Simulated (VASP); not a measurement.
# GaNi (Pm-3m) in VASP: notebook

The runs below take GaNi through single point, with r2SCAN+D3(BJ).

All numbers are computed with VASP 6.6.1; they aren't measurements. Logs are shortened: lines on timing, memory, paths and dates and some standing lists are left out, and cuts for length are marked.

**1. The structure**

The structure is cubic, space group Pm-3m (No. 221). Conventional cell: a = 2.886 Å, b = 2.886 Å, c = 2.886 Å, α = 90.00°, β = 90.00°, γ = 90.00°. Ga (site symmetry m-3m) is surrounded by 8 Ni at 2.50 Å. Ni (site symmetry m-3m) is surrounded by 8 Ga at 2.50 Å.

**2. Single point, r2SCAN+D3(BJ), collinear spin, typed start**

File POSCAR:

```
GaNi
1.0
    2.8860000000      0.0000000000      0.0000000000
    0.0000000000      2.8860000000      0.0000000000
    0.0000000000      0.0000000000      2.8860000000
Ga Ni
1 1
Direct
    0.0000000000      0.0000000000      0.0000000000
    0.5000000000      0.5000000000      0.5000000000
```

File INCAR.step1:

```
SYSTEM = GaNi
ALGO     = Normal         ! electronic algorithm
EDIFF    = 1E-4           ! SCF threshold, eV
ENCUT    = 520            ! plane-wave cutoff, eV
GGA      = PE             ! functional
ISMEAR   = -1             ! smearing method
ISPIN    = 2              ! spin polarisation
LASPH    = .TRUE.         ! aspherical terms in the spheres
LCHARG   = .FALSE.        ! write CHGCAR
LMAXMIX  = 4              ! l up to which the mixer works
LREAL    = .FALSE.        ! projectors in reciprocal space
LWAVE    = .TRUE.         ! write WAVECAR
MAGMOM   = 0 1.5          ! initial moments
NBANDS   = 22             ! bands
NELM     = 150            ! most SCF steps
PREC     = Accurate       ! precision mode
SIGMA    = 0.1            ! smearing width, eV
```

File INCAR.step2:

```
SYSTEM = GaNi
ALGO     = Normal         ! electronic algorithm
EDIFF    = 1E-6           ! SCF threshold, eV
ENCUT    = 520            ! plane-wave cutoff, eV
ISIF     = 2              ! what is computed and relaxed
ISMEAR   = -1             ! smearing method
ISPIN    = 2              ! spin polarisation
ISTART   = 1            
IVDW     = 12             ! dispersion correction
LASPH    = .TRUE.         ! aspherical terms in the spheres
LCHARG   = .FALSE.        ! write CHGCAR
LMAXMIX  = 4              ! l up to which the mixer works
LMIXTAU  = .TRUE.       
LORBIT   = 11             ! projections on sites
LREAL    = .FALSE.        ! projectors in reciprocal space
LWAVE    = .FALSE.        ! write WAVECAR
MAGMOM   = 0 1.5          ! initial moments
METAGGA  = R2SCAN         ! meta-GGA
NBANDS   = 22             ! bands
NELM     = 150            ! most SCF steps
PREC     = Accurate       ! precision mode
SIGMA    = 0.1            ! smearing width, eV
VDW_A1   = 0.49484001   
VDW_A2   = 5.73083694   
VDW_S6   = 1.0          
VDW_S8   = 0.78981345
```

File KPOINTS:

```
k-points
0
G
  3 3 3
  0 0 0
```

Potentials or basis: VASP PAW PBE potentials, release 64 (Ga_d, Ni).

Launch:

```console
> cat potpaw_PBE.64/Ga_d/POTCAR potpaw_PBE.64/Ni/POTCAR > POTCAR
> cp INCAR.step1 INCAR
> mpirun -np 1 vasp_std > vasp.out
> cp INCAR.step2 INCAR
> mpirun -np 1 vasp_std > vasp.out
```

OUTCAR:

```text
SYSTEM = GaNi
   EDIFF = 1E-6
   ENCUT = 520
   ISIF = 2
   ISMEAR = -1
   ISPIN = 2
   ISTART = 1
   IVDW = 12
   LASPH = .TRUE.
   LORBIT = 11
   LREAL = .FALSE.
   METAGGA = R2SCAN
   NELM = 150
   PREC = Accurate
 IVDW          = 12

 ion  position               nearest neighbor table
   1  0.000  0.000  0.000-   2 2.50   2 2.50   2 2.50   2 2.50   2 2.50   2 2.50   2 2.50   2 2.50

   2  0.500  0.500  0.500-   1 2.50   1 2.50   1 2.50   1 2.50   1 2.50   1 2.50   1 2.50   1 2.50

  LATTYP: Found a simple cubic cell.
 ALAT       =     2.8860000000

  Lattice vectors:

 A1 = (   2.8860000000,   0.0000000000,   0.0000000000)
 A2 = (   0.0000000000,   2.8860000000,   0.0000000000)
 A3 = (   0.0000000000,   0.0000000000,   2.8860000000)

Analysis of symmetry for initial positions (statically):
=====================================================================
 Subroutine PRICEL returns:
 Original cell was already a primitive cell.

 Routine SETGRP: Setting up the symmetry group for a
 simple cubic supercell.

 Subroutine GETGRP returns: Found 48 space group operations
 (whereof 48 operations were pure point group operations)
 out of a pool of 48 trial point group operations.

The static configuration has the point symmetry O_h .

Analysis of symmetry for dynamics (positions and initial velocities):
=====================================================================
 Subroutine PRICEL returns:
 Original cell was already a primitive cell.

 Routine SETGRP: Setting up the symmetry group for a
 simple cubic supercell.

 Subroutine GETGRP returns: Found 48 space group operations
 (whereof 48 operations were pure point group operations)
 out of a pool of 48 trial point group operations.

The dynamic configuration has the point symmetry O_h .

Analysis of structural, dynamic, and magnetic symmetry:
=====================================================================
 Subroutine PRICEL returns:
 Original cell was already a primitive cell.

 Routine SETGRP: Setting up the symmetry group for a
 simple cubic supercell.

 Subroutine GETGRP returns: Found 48 space group operations
 (whereof 48 operations were pure point group operations)
 out of a pool of 48 trial point group operations.

The overall configuration has the point symmetry O_h .

 Subroutine INISYM returns: Found 48 space group operations
 (whereof 48 operations are pure point group operations),
 and found     1 'primitive' translations

----------------------------------------------------------------------------------------

                                     Primitive cell

  volume of cell :      24.0375

[... 92 lines left out ...]
   METAGGA = R2SCAN    functional components
   LHFCALC =     F    Hartree Fock is set to
   AEXX    =    0.0000 exact exchange contribution
   IVDW    =    12    specifies the selected vdW correction
   LEPSILON=     F    determine dielectric tensor
   LRPA    =     F    only Hartree local field effects (RPA)
 spin polarized calculation
  energy-cutoff  :      520.00
  volume of cell :       24.04
 maximum number of plane-waves:       655
 NGX is ok and might be reduce to    24
   NGX = 11   NGY = 11   NGZ = 11

 number of electron      23.0000032 magnetization       0.3194440

 Free energy of the ion-electron system (eV)
  ---------------------------------------------------
  ext. energy  EPLUGINS =         0.00000000
  ---------------------------------------------------
  free energy    TOTEN  =       -24.03134918 eV

  energy without entropy =      -23.98585235  energy(sigma->0) =      -24.00860076

 E-fermi :   9.1740     XC(G=0): -14.4469

 val. band max:        9.0571975650   @ k =   0.3333   0.0000   0.0000
 cond. band min:       9.2211366187   @ k =   0.3333   0.3333   0.0000
 fundamental gap:      0.1639390537
 Fermi energy:         9.1739955246

 spin component 1

 k-point     1 :       0.0000    0.0000    0.0000
  band No.  band energies     occupation
      1      -6.4397      1.00000
      2      -6.4397      1.00000
      3      -6.0808      1.00000
      4      -6.0808      1.00000
      5      -6.0808      1.00000
      6      -3.4848      1.00000
[... 89 lines left out ...]
     21      39.0774      0.00000
     22      39.4790      0.00000
 Fermi energy:         9.1739955246

 spin component 2

 k-point     1 :       0.0000    0.0000    0.0000
  band No.  band energies     occupation
      1      -6.4260      1.00000
      2      -6.4260      1.00000
      3      -6.0758      1.00000
      4      -6.0758      1.00000
      5      -6.0758      1.00000
      6      -3.3883      1.00000
[... 89 lines left out ...]
     21      39.1380      0.00000
     22      39.5245      0.00000

------------------------ aborting loop because EDIFF is reached ----------------------------------------

 Edisp (eV)   -0.42317

 E8    (eV) :    -0.1509

  FORCE on cell =-STRESS in cart. coord.  units (eV):
  Direction    XX          YY          ZZ          XY          YZ          ZX
  --------------------------------------------------------------------------------------
  -------------------------------------------------------------------------------------
  Total      -0.65899    -0.65899    -0.65899     0.00000     0.00000    -0.00000
  in kB     -43.92390   -43.92390   -43.92390     0.00000     0.00000    -0.00000
  external pressure =      -43.92 kB  Pullay stress =        0.00 kB

 VOLUME and BASIS-vectors are now :
 -----------------------------------------------------------------------------
  energy-cutoff  :      520.00
  volume of cell :       24.04
      direct lattice vectors                 reciprocal lattice vectors
     2.886000000  0.000000000  0.000000000     0.346500347  0.000000000  0.000000000
     0.000000000  2.886000000  0.000000000     0.000000000  0.346500347  0.000000000
     0.000000000  0.000000000  2.886000000     0.000000000  0.000000000  0.346500347

 POSITION                                       TOTAL-FORCE (eV/Angst)
 -----------------------------------------------------------------------------------
      0.00000      0.00000      0.00000         0.000000      0.000000      0.000000
      1.44300      1.44300      1.44300         0.000000      0.000000      0.000000
 -----------------------------------------------------------------------------------
    total drift:                                0.000000      0.000000     -0.000000

  FREE ENERGIE OF THE ION-ELECTRON SYSTEM (eV)
  ---------------------------------------------------
  free  energy   TOTEN  =       -24.4545186375 eV

  energy  without entropy=      -24.4090218087  energy(sigma->0) =      -24.43177022

 total charge

# of ion       s       p       d       tot
------------------------------------------
    1        0.791   0.902  10.040  11.733
    2        0.440   0.514   8.469   9.422
--------------------------------------------------
tot          1.232   1.415  18.509  21.156

 magnetization (x)

# of ion       s       p       d       tot
------------------------------------------
    1        0.001   0.044  -0.003   0.042
    2        0.001   0.018   0.239   0.258
--------------------------------------------------
tot          0.002   0.061   0.236   0.300
```

Wall time 22 s (1 thread of Intel Xeon Platinum 8488C (Sapphire Rapids), shared host); peak memory 0.16 GiB.

What came out:

```yaml
Free_energy: -24.4545 eV
Pressure: -4.4 GPa
Band_gap_on_the_k_mesh: none (metal or under the smearing width)
Net_moment: 0.32 μB per cell
Site_moments: Ga +0.04; Ni +0.26 μB
Valence_electrons_inside_the_program's_atomic_spheres: Ga 11.73; Ni 9.42
Dispersion_energy_per_atom: -0.212 eV
```

Levels at points of the mesh, in eV from the Fermi level:
Spin up:
```tsv
k point	band 9	band 10	band 11	band 12	band 13	band 14
(0.00, 0.00, 0.00)	-1.64	-1.64	-1.64	5.35	5.35	5.35
```
Spin down:
| k point | band 8 | band 9 | band 10 | band 11 | band 12 | band 13 | band 14 | band 15 |
| --- | --- | --- | --- | --- | --- | --- | --- | --- |
| (0.00, 0.00, 0.00) | -2.82 | -1.49 | -1.49 | -1.49 | 5.46 | 5.46 | 5.46 | 11.04 |

Caveat: the k mesh is coarse (spacing up to 0.73 Å⁻¹), so the values aren't converged; three body term missing; the PAW data sets were made with another functional, which shifts forces and pressure a little; pairwise dispersion overbinds metals, which lowers pressure and volume.

**3. Single point, r2SCAN+D3(BJ), collinear spin, typed start**

POSCAR is that of step 2.

File INCAR.step1:

```
  ALGO = Normal
  EDIFF = 1E-4
  ENCUT = 520
  GGA = PE
  ISMEAR = -1
  ISPIN = 2
  LASPH = True
  LCHARG = False
  LMAXMIX = 4
  LREAL = False
  LWAVE = True
  MAGMOM = 0 1.5
  NBANDS = 22
  NELM = 150
  PREC = Accurate
  SIGMA = 0.1
```

File INCAR.step2:

```
  ALGO = Normal
  EDIFF = 1E-6
  ENCUT = 520
  ISIF = 2
  ISMEAR = -1
  ISPIN = 2
  ISTART = 1
  IVDW = 12
  LASPH = True
  LCHARG = True
  LELF = True
  LMAXMIX = 4
  LMIXTAU = True
  LORBIT = 11
  LREAL = False
  LVHAR = True
  LWAVE = False
  MAGMOM = 0 1.5
  METAGGA = R2SCAN
  NBANDS = 22
  NELM = 150
  PREC = Accurate
  SIGMA = 0.1
  VDW_A1 = 0.49484001
  VDW_A2 = 5.73083694
  VDW_S6 = 1.0
  VDW_S8 = 0.78981345
```

File KPOINTS:

```
k-points
0
Gamma
  4 4 4
```

Potentials or basis: VASP PAW PBE potentials, release 64 (Ga_d, Ni).

Launch:

```console
> cat potpaw_PBE.64/Ga_d/POTCAR potpaw_PBE.64/Ni/POTCAR > POTCAR
> cp INCAR.step1 INCAR
> mpirun -np 1 vasp_std > vasp.out
> cp INCAR.step2 INCAR
> mpirun -np 1 vasp_std > vasp.out
```

OUTCAR:

```text
EDIFF = 1E-6
   ENCUT = 520
   ISIF = 2
   ISMEAR = -1
   ISPIN = 2
   ISTART = 1
   IVDW = 12
   LASPH = True
   LORBIT = 11
   LREAL = False
   METAGGA = R2SCAN
   NELM = 150
   PREC = Accurate
 IVDW          = 12

 ion  position               nearest neighbor table
   1  0.000  0.000  0.000-   2 2.50   2 2.50   2 2.50   2 2.50   2 2.50   2 2.50   2 2.50   2 2.50

   2  0.500  0.500  0.500-   1 2.50   1 2.50   1 2.50   1 2.50   1 2.50   1 2.50   1 2.50   1 2.50

  LATTYP: Found a simple cubic cell.
 ALAT       =     2.8860000000

  Lattice vectors:

 A1 = (   2.8860000000,   0.0000000000,   0.0000000000)
 A2 = (   0.0000000000,   2.8860000000,   0.0000000000)
 A3 = (   0.0000000000,   0.0000000000,   2.8860000000)

Analysis of symmetry for initial positions (statically):
=====================================================================
 Subroutine PRICEL returns:
 Original cell was already a primitive cell.

 Routine SETGRP: Setting up the symmetry group for a
 simple cubic supercell.
[... 436 lines left out ...]
      4      -6.1786      1.00000
      5      -6.1786      1.00000
      6      -3.4431      1.00000
[... 239 lines left out ...]
     21      45.7198      0.00000
     22      46.9733      0.00000

------------------------ aborting loop because EDIFF is reached ----------------------------------------

 Edisp (eV)   -0.42317

 E8    (eV) :    -0.1509

  FORCE on cell =-STRESS in cart. coord.  units (eV):
  Direction    XX          YY          ZZ          XY          YZ          ZX
  --------------------------------------------------------------------------------------
  -------------------------------------------------------------------------------------
  Total      -0.68836    -0.68836    -0.68836     0.00000     0.00000     0.00000
  in kB     -45.88167   -45.88167   -45.88167     0.00000     0.00000     0.00000
  external pressure =      -45.88 kB  Pullay stress =        0.00 kB

 VOLUME and BASIS-vectors are now :
 -----------------------------------------------------------------------------
  energy-cutoff  :      520.00
  volume of cell :       24.04
      direct lattice vectors                 reciprocal lattice vectors
     2.886000000  0.000000000  0.000000000     0.346500347  0.000000000  0.000000000
     0.000000000  2.886000000  0.000000000     0.000000000  0.346500347  0.000000000
     0.000000000  0.000000000  2.886000000     0.000000000  0.000000000  0.346500347

 POSITION                                       TOTAL-FORCE (eV/Angst)
 -----------------------------------------------------------------------------------
      0.00000      0.00000      0.00000         0.000000      0.000000      0.000000
      1.44300      1.44300      1.44300         0.000000      0.000000      0.000000
 -----------------------------------------------------------------------------------
    total drift:                                0.000000      0.000000     -0.000000

  FREE ENERGIE OF THE ION-ELECTRON SYSTEM (eV)
  ---------------------------------------------------
  free  energy   TOTEN  =       -24.5589332897 eV

  energy  without entropy=      -24.5354870492  energy(sigma->0) =      -24.54721017

 total charge

# of ion       s       p       d       tot
------------------------------------------
    1        0.804   0.860  10.048  11.712
    2        0.432   0.500   8.526   9.458
--------------------------------------------------
tot          1.236   1.360  18.574  21.170

 magnetization (x)

# of ion       s       p       d       tot
------------------------------------------
    1        0.000  -0.000  -0.000  -0.000
    2       -0.000  -0.000  -0.000  -0.000
--------------------------------------------------
tot         -0.000  -0.000  -0.000  -0.000
```

Wall time 28 s (1 thread of Intel Xeon Platinum 8488C (Sapphire Rapids), shared host); peak memory 0.17 GiB.

Results:

```yaml
Free_energy: -24.5589 eV
Pressure: -4.6 GPa
Band_gap_on_the_k_mesh: none (metal or under the smearing width)
Net_moment: 0.00 μB per cell
Valence_electrons_inside_the_program's_atomic_spheres: Ga 11.71; Ni 9.46
Dispersion_energy_per_atom: -0.212 eV
```

Levels at points of the mesh, in eV from the Fermi level:
Spin up:
```csv
k point,band 9,band 10,band 11,band 12,band 13,band 14
"(0.00, 0.00, 0.00)",-1.47,-1.47,-1.47,5.19,5.19,5.19
"(0.50, 0.00, 0.00)",-2.34,-2.34,-1.47,-0.67,10.69,10.69
"(0.50, 0.50, 0.00)",-2.99,-1.90,-1.90,-1.01,1.56,2.45
"(0.50, 0.50, 0.50)",-0.98,-0.98,0.84,3.53,3.53,3.53
```
Spin down:
| k point | band 7 | band 8 | band 9 | band 10 | band 11 | band 12 | band 13 | band 14 | band 15 | band 16 |
| --- | --- | --- | --- | --- | --- | --- | --- | --- | --- | --- |
| (0.00, 0.00, 0.00) | -3.04 | -3.04 | -1.47 | -1.47 | -1.47 | 5.19 | 5.19 | 5.19 | 10.76 | 10.76 |
| (0.50, 0.00, 0.00) | -7.47 | -2.83 | -2.34 | -2.34 | -1.47 | -0.67 | 10.69 | 10.69 | 11.88 | 12.65 |
| (0.50, 0.50, 0.00) | -3.59 | -3.59 | -2.99 | -1.90 | -1.90 | -1.01 | 1.56 | 2.45 | 12.10 | 15.63 |
| (0.50, 0.50, 0.50) | -4.49 | -4.49 | -0.98 | -0.98 | 0.84 | 3.53 | 3.53 | 3.53 | 4.16 | 4.16 |

Caveat: the k mesh is coarse (spacing up to 0.54 Å⁻¹), so the values aren't converged; the starting moments collapsed, and a magnetic state may lie lower; three body term missing; the PAW data sets were made with another functional, which shifts forces and pressure a little; pairwise dispersion overbinds metals, which lowers pressure and volume.

[end of part 1 of 2]
